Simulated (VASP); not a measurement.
# RbGe (Pmmn) in VASP: single point with PBEsol

Aim: the single point of RbGe with PBEsol.

Everything below comes from runs of VASP 6.6.1. Logs are shortened: lines on timing, memory, paths and dates and some standing lists are left out, and cuts for length are marked.

## (1) The crystal as given

Symmetry: Pmmn, No. 59, orthorhombic system. The conventional cell has a = 5.155 Å, b = 7.112 Å, c = 5.155 Å, α = 90.00°, β = 90.00°, γ = 90.00°. Around Rb (site symmetry mm2) lie 6 Ge at 3.56 to 3.66 Å. Around Ge (site symmetry mm2) lie 6 Rb at 3.56 to 3.66 Å.

The cell comes from a database or a generator and needn't be the stable form of this composition.

## (2) Single point, PBEsol, collinear spin, typed start

The input, INCAR:

```
SYSTEM = RbGe
  ALGO = Normal
  EDIFF = 1E-6
  ENCUT = 520
  GGA = PS
  ISIF = 2
  ISMEAR = 0
  ISPIN = 2
  KPAR = 4
  LASPH = .True.
  LCHARG = .False.
  LORBIT = 11
  LREAL = .False.
  LWAVE = .False.
  MAGMOM = 0 0 -1.61 1.61
  NBANDS = 35
  NELM = 150
  PREC = Accurate
  SIGMA = 0.15
```

The input, KPOINTS:

```
k-points
0
Gamma
  8 8 6
  0 0 0
```

The input, POSCAR:

```
RbGe
1.0
    3.6450044933     -3.6450044933      0.0000000000
   -3.6450044933     -3.6450044933      0.0000000000
    0.0000000000      0.0000000000     -7.1117546915
Rb Ge
2 2
Direct
    0.4885285450      0.5000000000      0.5000000000
    0.0114713971      0.0000000000      0.0000000000
    0.5155194713      0.5000000000      0.0000000000
   -0.0155194031      0.0000000000      0.5000000000
```

Potentials or basis: VASP PAW PBE potentials, release 64 (Rb_sv, Ge_d).

Run with:

```
$ cat potpaw_PBE.64/Rb_sv/POTCAR potpaw_PBE.64/Ge_d/POTCAR > POTCAR
$ mpirun -np 4 vasp_std > vasp.out
```

OUTCAR:

```text
SYSTEM = RbGe
   EDIFF = 1E-6
   ENCUT = 520
   GGA = PS
   ISIF = 2
   ISMEAR = 0
   ISPIN = 2
   LASPH = .True.
   LORBIT = 11
   LREAL = .False.
   NELM = 150
   PREC = Accurate

 ion  position               nearest neighbor table
   1  0.489  0.500  0.500-   3 3.56   3 3.56   4 3.63   4 3.63   4 3.66   4 3.66   2 5.03   2 5.03
                             2 5.03   2 5.03   2 5.15   2 5.15   2 5.15   2 5.15
   2  0.011  0.000  0.000-   4 3.56   4 3.56   3 3.63   3 3.63   3 3.66   3 3.66   1 5.03   1 5.03
                             1 5.03   1 5.03   1 5.15   1 5.15   1 5.15   1 5.15
   3  0.516  0.500  0.000-   1 3.56   1 3.56   2 3.63   2 3.63   2 3.66   2 3.66
   4  0.984  0.000  0.500-   2 3.56   2 3.56   1 3.63   1 3.63   1 3.66   1 3.66

  LATTYP: Found a simple tetragonal cell.
 ALAT       =     5.1548147893
 C/A-ratio  =     1.3796334072

  Lattice vectors:

 A1 = (   3.6450044933,  -3.6450044933,   0.0000000000)
 A2 = (  -3.6450044933,  -3.6450044933,   0.0000000000)
 A3 = (   0.0000000000,   0.0000000000,  -7.1117546915)

Analysis of symmetry for initial positions (statically):
=====================================================================
 Subroutine PRICEL returns:
 Original cell was already a primitive cell.

 Routine SETGRP: Setting up the symmetry group for a
 simple tetragonal supercell.

 Subroutine GETGRP returns: Found  8 space group operations
 (whereof  4 operations were pure point group operations)
 out of a pool of 16 trial point group operations.

The static configuration has the point symmetry C_2v.
 The point group associated with its full space group is D_2h.

Analysis of symmetry for dynamics (positions and initial velocities):
=====================================================================
 Subroutine PRICEL returns:
 Original cell was already a primitive cell.

 Routine SETGRP: Setting up the symmetry group for a
 simple tetragonal supercell.

 Subroutine GETGRP returns: Found  8 space group operations
 (whereof  4 operations were pure point group operations)
 out of a pool of 16 trial point group operations.

The dynamic configuration has the point symmetry C_2v.
 The point group associated with its full space group is D_2h.

Analysis of structural, dynamic, and magnetic symmetry:
=====================================================================
 Subroutine PRICEL returns:
 Original cell was already a primitive cell.

 Routine SETGRP: Setting up the symmetry group for a
 simple tetragonal supercell.

 Subroutine GETGRP returns: Found  8 space group operations
 (whereof  4 operations were pure point group operations)
 out of a pool of 16 trial point group operations.

The overall configuration has the point symmetry C_2v.
 The point group associated with its full space group is D_2h.

 Subroutine INISYM returns: Found  8 space group operations
 (whereof  4 operations are pure point group operations),
 and found     1 'primitive' translations

----------------------------------------------------------------------------------------

                                     Primitive cell

  volume of cell :     188.9744

  direct lattice vectors                    reciprocal lattice vectors
     3.645004493 -3.645004493  0.000000000     0.137174042 -0.137174042  0.000000000
    -3.645004493 -3.645004493  0.000000000    -0.137174042 -0.137174042  0.000000000
     0.000000000  0.000000000 -7.111754691     0.000000000  0.000000000 -0.140612274

  length of vectors
     5.154814789  5.154814789  7.111754691     0.193993391  0.193993391  0.140612274

  position of ions in fractional coordinates (direct lattice)
     0.488528545  0.500000000  0.500000000
     0.011471397  0.000000000  0.000000000
     0.515519471  0.500000000  0.000000000
     0.984480597  0.000000000  0.500000000

  ion indices of the primitive-cell ions
   primitive index   ion index
                 1           1
                 2           2
                 3           3
                 4           4

----------------------------------------------------------------------------------------

 KPOINTS: k-points

Automatic generation of k-mesh.
 Grid dimensions read from file:
 generate k-points for:    8    8    6

 Generating k-lattice:

  Cartesian coordinates                     Fractional coordinates (reciprocal lattice)
     0.017146755 -0.017146755  0.000000000     0.125000000  0.000000000  0.000000000
    -0.017146755 -0.017146755  0.000000000     0.000000000  0.125000000  0.000000000
     0.000000000  0.000000000 -0.023435379     0.000000000  0.000000000  0.166666667

  Length of vectors
     0.024249174  0.024249174  0.023435379

  Shift w.r.t. Gamma in fractional coordinates (k-lattice)
     0.000000000  0.000000000  0.000000000

 Subroutine IBZKPT returns following result:
 ===========================================

 Found    100 irreducible k-points:

 Following reciprocal coordinates:
            Coordinates               Weight
  0.000000  0.000000  0.000000      1.000000
  0.125000  0.000000  0.000000      2.000000
  0.000000  0.125000  0.000000      2.000000
  0.250000  0.000000  0.000000      2.000000
  0.000000  0.250000  0.000000      2.000000
  0.375000  0.000000  0.000000      2.000000
[... 16 lines left out ...]
  0.500000  0.375000  0.000000      2.000000
 -0.375000  0.500000  0.000000      2.000000
 [... further k-points ...]
   k-points           NKPTS =    100   k-points in BZ     NKDIM =    100   number of bands    NBANDS=     35
   number of dos      NEDOS =    301   number of ions     NIONS =      4
   total plane-waves  NPLWV =  86400
   dimension x,y,z NGX =    40 NGY =   40 NGZ =   54
   dimension x,y,z NGXF=    80 NGYF=   80 NGZF=  108
   ions per type =               2   2
   NGX,Y,Z   is equivalent  to a cutoff of  12.90, 12.90, 12.62 a.u.
   NGXF,Y,Z  is equivalent  to a cutoff of  25.80, 25.80, 25.25 a.u.
 SYSTEM =  RbGe
   PREC   = accura    normal or accurate (medium, high low for compatibility)
   ISTART =      0    job   : 0-new  1-cont  2-samecut
   ICHARG =      2    charge: 1-file 2-atom 10-const
   ISPIN  =      2    spin polarized calculation?
   LNONCOLLINEAR =      F non collinear calculations
   LSORBIT =      F    spin-orbit coupling
   LASPH  =      T    aspherical Exc in radial PAW
   ENCUT  =  520.0 eV  38.22 Ry    6.18 a.u.   9.58  9.58 13.22*2*pi/ulx,y,z
   NELM   =    150;   NELMIN=  2; NELMDL= -5     # of ELM steps
   EDIFF  = 0.1E-05   stopping-criterion for ELM
   LREAL  =      F    real-space projection
   EDIFFG = 0.1E-04   stopping-criterion for IOM
   NSW    =      0    number of steps for IOM
   IBRION =     -1    ionic relax: 0-MD 1-quasi-New 2-CG
   NFREE  =      0    steps in history (QN), initial steepest desc. (CG)
   ISIF   =      2    stress and relaxation
   ISYM   =      2    0-nonsym 1-usesym 2-fastsym
   POTIM  = 0.5000    time-step for ionic-motion
   TEBEG  =    0.0;   TEEND  =   0.0 temperature during run
   PSTRESS=    0.0 pullay stress
   NELECT =      46.0000    total number of electrons
   NUPDOWN=      -1.0000    fix difference up-down
   EMIN   =  10.00;   EMAX   =-10.00  energy-range for DOS
   EFERMI =   0.00;   METHOD = LEGACY
   ISMEAR =     0;   SIGMA  =   0.15  broadening in eV -4-tet -1-fermi 0-gaus
   EFERMI_NEDOS =   21; number of points for ismear=-14 and -15
   IALGO  =     38    algorithm
   IMIX   =      4    mixing-type and parameters
     AMIX     =   0.40;   BMIX     =  1.00
     AMIX_MAG =   1.60;   BMIX_MAG =  1.00
  volume/ion in A,a.u.               =      47.24       318.82
  Fermi-wavevector in a.u.,A,eV,Ry     =   1.022178  1.931636 14.216015  1.044848
  Thomas-Fermi vector in A             =   2.155843
   LORBIT       =     11    0 simple, 1 ext, 2 COOP (PROOUT), +10 PAW based schemes
   GGA     = PS    functional components
   LHFCALC =     F    Hartree Fock is set to
   AEXX    =    0.0000 exact exchange contribution
   IVDW    =     0    specifies the selected vdW correction
   LEPSILON=     F    determine dielectric tensor
   LRPA    =     F    only Hartree local field effects (RPA)
 spin polarized calculation
 Gauss-broadening in eV      SIGMA  =   0.15
  energy-cutoff  :      520.00
  volume of cell :      188.97
 maximum number of plane-waves:      5122
 NGX is ok and might be reduce to    40
   NGX = 19   NGY = 19   NGZ = 27

 number of electron      46.0000000 magnetization       0.0000000

 number of electron      46.0000016 magnetization      -0.0000000

 Free energy of the ion-electron system (eV)
  ---------------------------------------------------
  ext. energy  EPLUGINS =         0.00000000
  ---------------------------------------------------
  free energy    TOTEN  =        -8.70532588 eV

  energy without entropy =       -8.69976789  energy(sigma->0) =       -8.70254689

 E-fermi :   0.3907     XC(G=0):  -7.1493

 val. band max:        0.3239214503   @ k =   0.0000   0.5000   0.0000
 cond. band min:       0.4803422901   @ k =   0.3750   0.0000   0.0000
 fundamental gap:      0.1564208399
 Fermi energy:         0.3907277741

 spin component 1

 k-point     1 :       0.0000    0.0000    0.0000
  band No.  band energies     occupation
      1     -26.8003      1.00000
      2     -26.7787      1.00000
      3     -23.9788      1.00000
      4     -23.9712      1.00000
      5     -23.9711      1.00000
      6     -23.9643      1.00000
[... 901 lines left out ...]
     34       6.9894      0.00000
     35       7.4999      0.00000

 [... further k-points ...]

 spin component 2

 k-point     1 :       0.0000    0.0000    0.0000
  band No.  band energies     occupation
      1     -26.8003      1.00000
      2     -26.7787      1.00000
      3     -23.9788      1.00000
      4     -23.9712      1.00000
      5     -23.9711      1.00000
      6     -23.9643      1.00000
[... 901 lines left out ...]
     34       6.9894      0.00000
     35       7.5001      0.00000

 [... further k-points ...]
[... 5 lines left out ...]
  --------------------------------------------------------------------------------------
  -------------------------------------------------------------------------------------
  Total        0.0002702      0.0002702     -0.0480684      0.0004819      0.0000000      0.0000000
  in kB        0.0022907      0.0022907     -0.4075375      0.0040861      0.0000000      0.0000000
  external PRESSURE =      -0.1343187 kB  Pullay stress =       0.0000000 kB

 VOLUME and BASIS-vectors are now :
 -----------------------------------------------------------------------------
  energy-cutoff  :      520.00
  volume of cell :      188.97
      direct lattice vectors                 reciprocal lattice vectors
     3.645004493 -3.645004493  0.000000000     0.137174042 -0.137174042  0.000000000
    -3.645004493 -3.645004493  0.000000000    -0.137174042 -0.137174042  0.000000000
     0.000000000  0.000000000 -7.111754691     0.000000000  0.000000000 -0.140612274

 POSITION                                       TOTAL-FORCE (eV/Angst)
 -----------------------------------------------------------------------------------
     -0.04181     -3.60319     -3.55588        -0.017277      0.017277      0.000000
      0.04181     -0.04181      0.00000         0.017277     -0.017277      0.000000
      0.05657     -3.70157      0.00000         0.019066     -0.019066      0.000000
      3.58844     -3.58844     -3.55588        -0.019066      0.019066      0.000000
 -----------------------------------------------------------------------------------
    total drift:                               -0.000312      0.000312     -0.000000

  FREE ENERGIE OF THE ION-ELECTRON SYSTEM (eV)
  ---------------------------------------------------
  free  energy   TOTEN  =        -8.7053258757 eV

  energy  without entropy=       -8.6997678945  energy(sigma->0) =       -8.70254689

 total charge

# of ion       s       p       d       tot
------------------------------------------
    1        1.948   5.336   0.026   7.310
    2        1.948   5.336   0.026   7.310
    3        1.257   0.912   9.956  12.125
    4        1.257   0.912   9.956  12.125
--------------------------------------------------
tot          6.410  12.497  19.964  38.871

 magnetization (x)

# of ion       s       p       d       tot
------------------------------------------
    1        0.002   0.010   0.008   0.021
    2       -0.002  -0.010  -0.008  -0.021
    3        0.002  -0.839  -0.000  -0.838
    4       -0.002   0.839   0.000   0.838
--------------------------------------------------
tot          0.000  -0.000  -0.000  -0.000
```

Wall time 2.9 min (4 MPI ranks of Intel Xeon 6975P-C (Granite Rapids), shared host); peak memory 1 GiB.

Results:

| Property | Result |
| --- | --- |
| Free energy | -8.7053 eV |
| Pressure | 0.0 GPa |
| Largest force | 0.027 eV/Å |
| Band gap on the k mesh | none (metal or under the smearing width) |
| Net moment | 0.00 μB per cell |
| Site moments | Rb +0.02, -0.02; Ge -0.84, +0.84 μB |
| Valence electrons inside the program's atomic spheres | Rb 7.31; Ge 12.12 |

Forces on the atoms (eV/Å):
```
Rb  -0.017  0.017  0.000
Rb   0.017 -0.017  0.000
Ge   0.019 -0.019  0.000
Ge  -0.019  0.019  0.000
```

Caveat: the PAW data sets were made with another functional, which shifts forces and pressure a little.
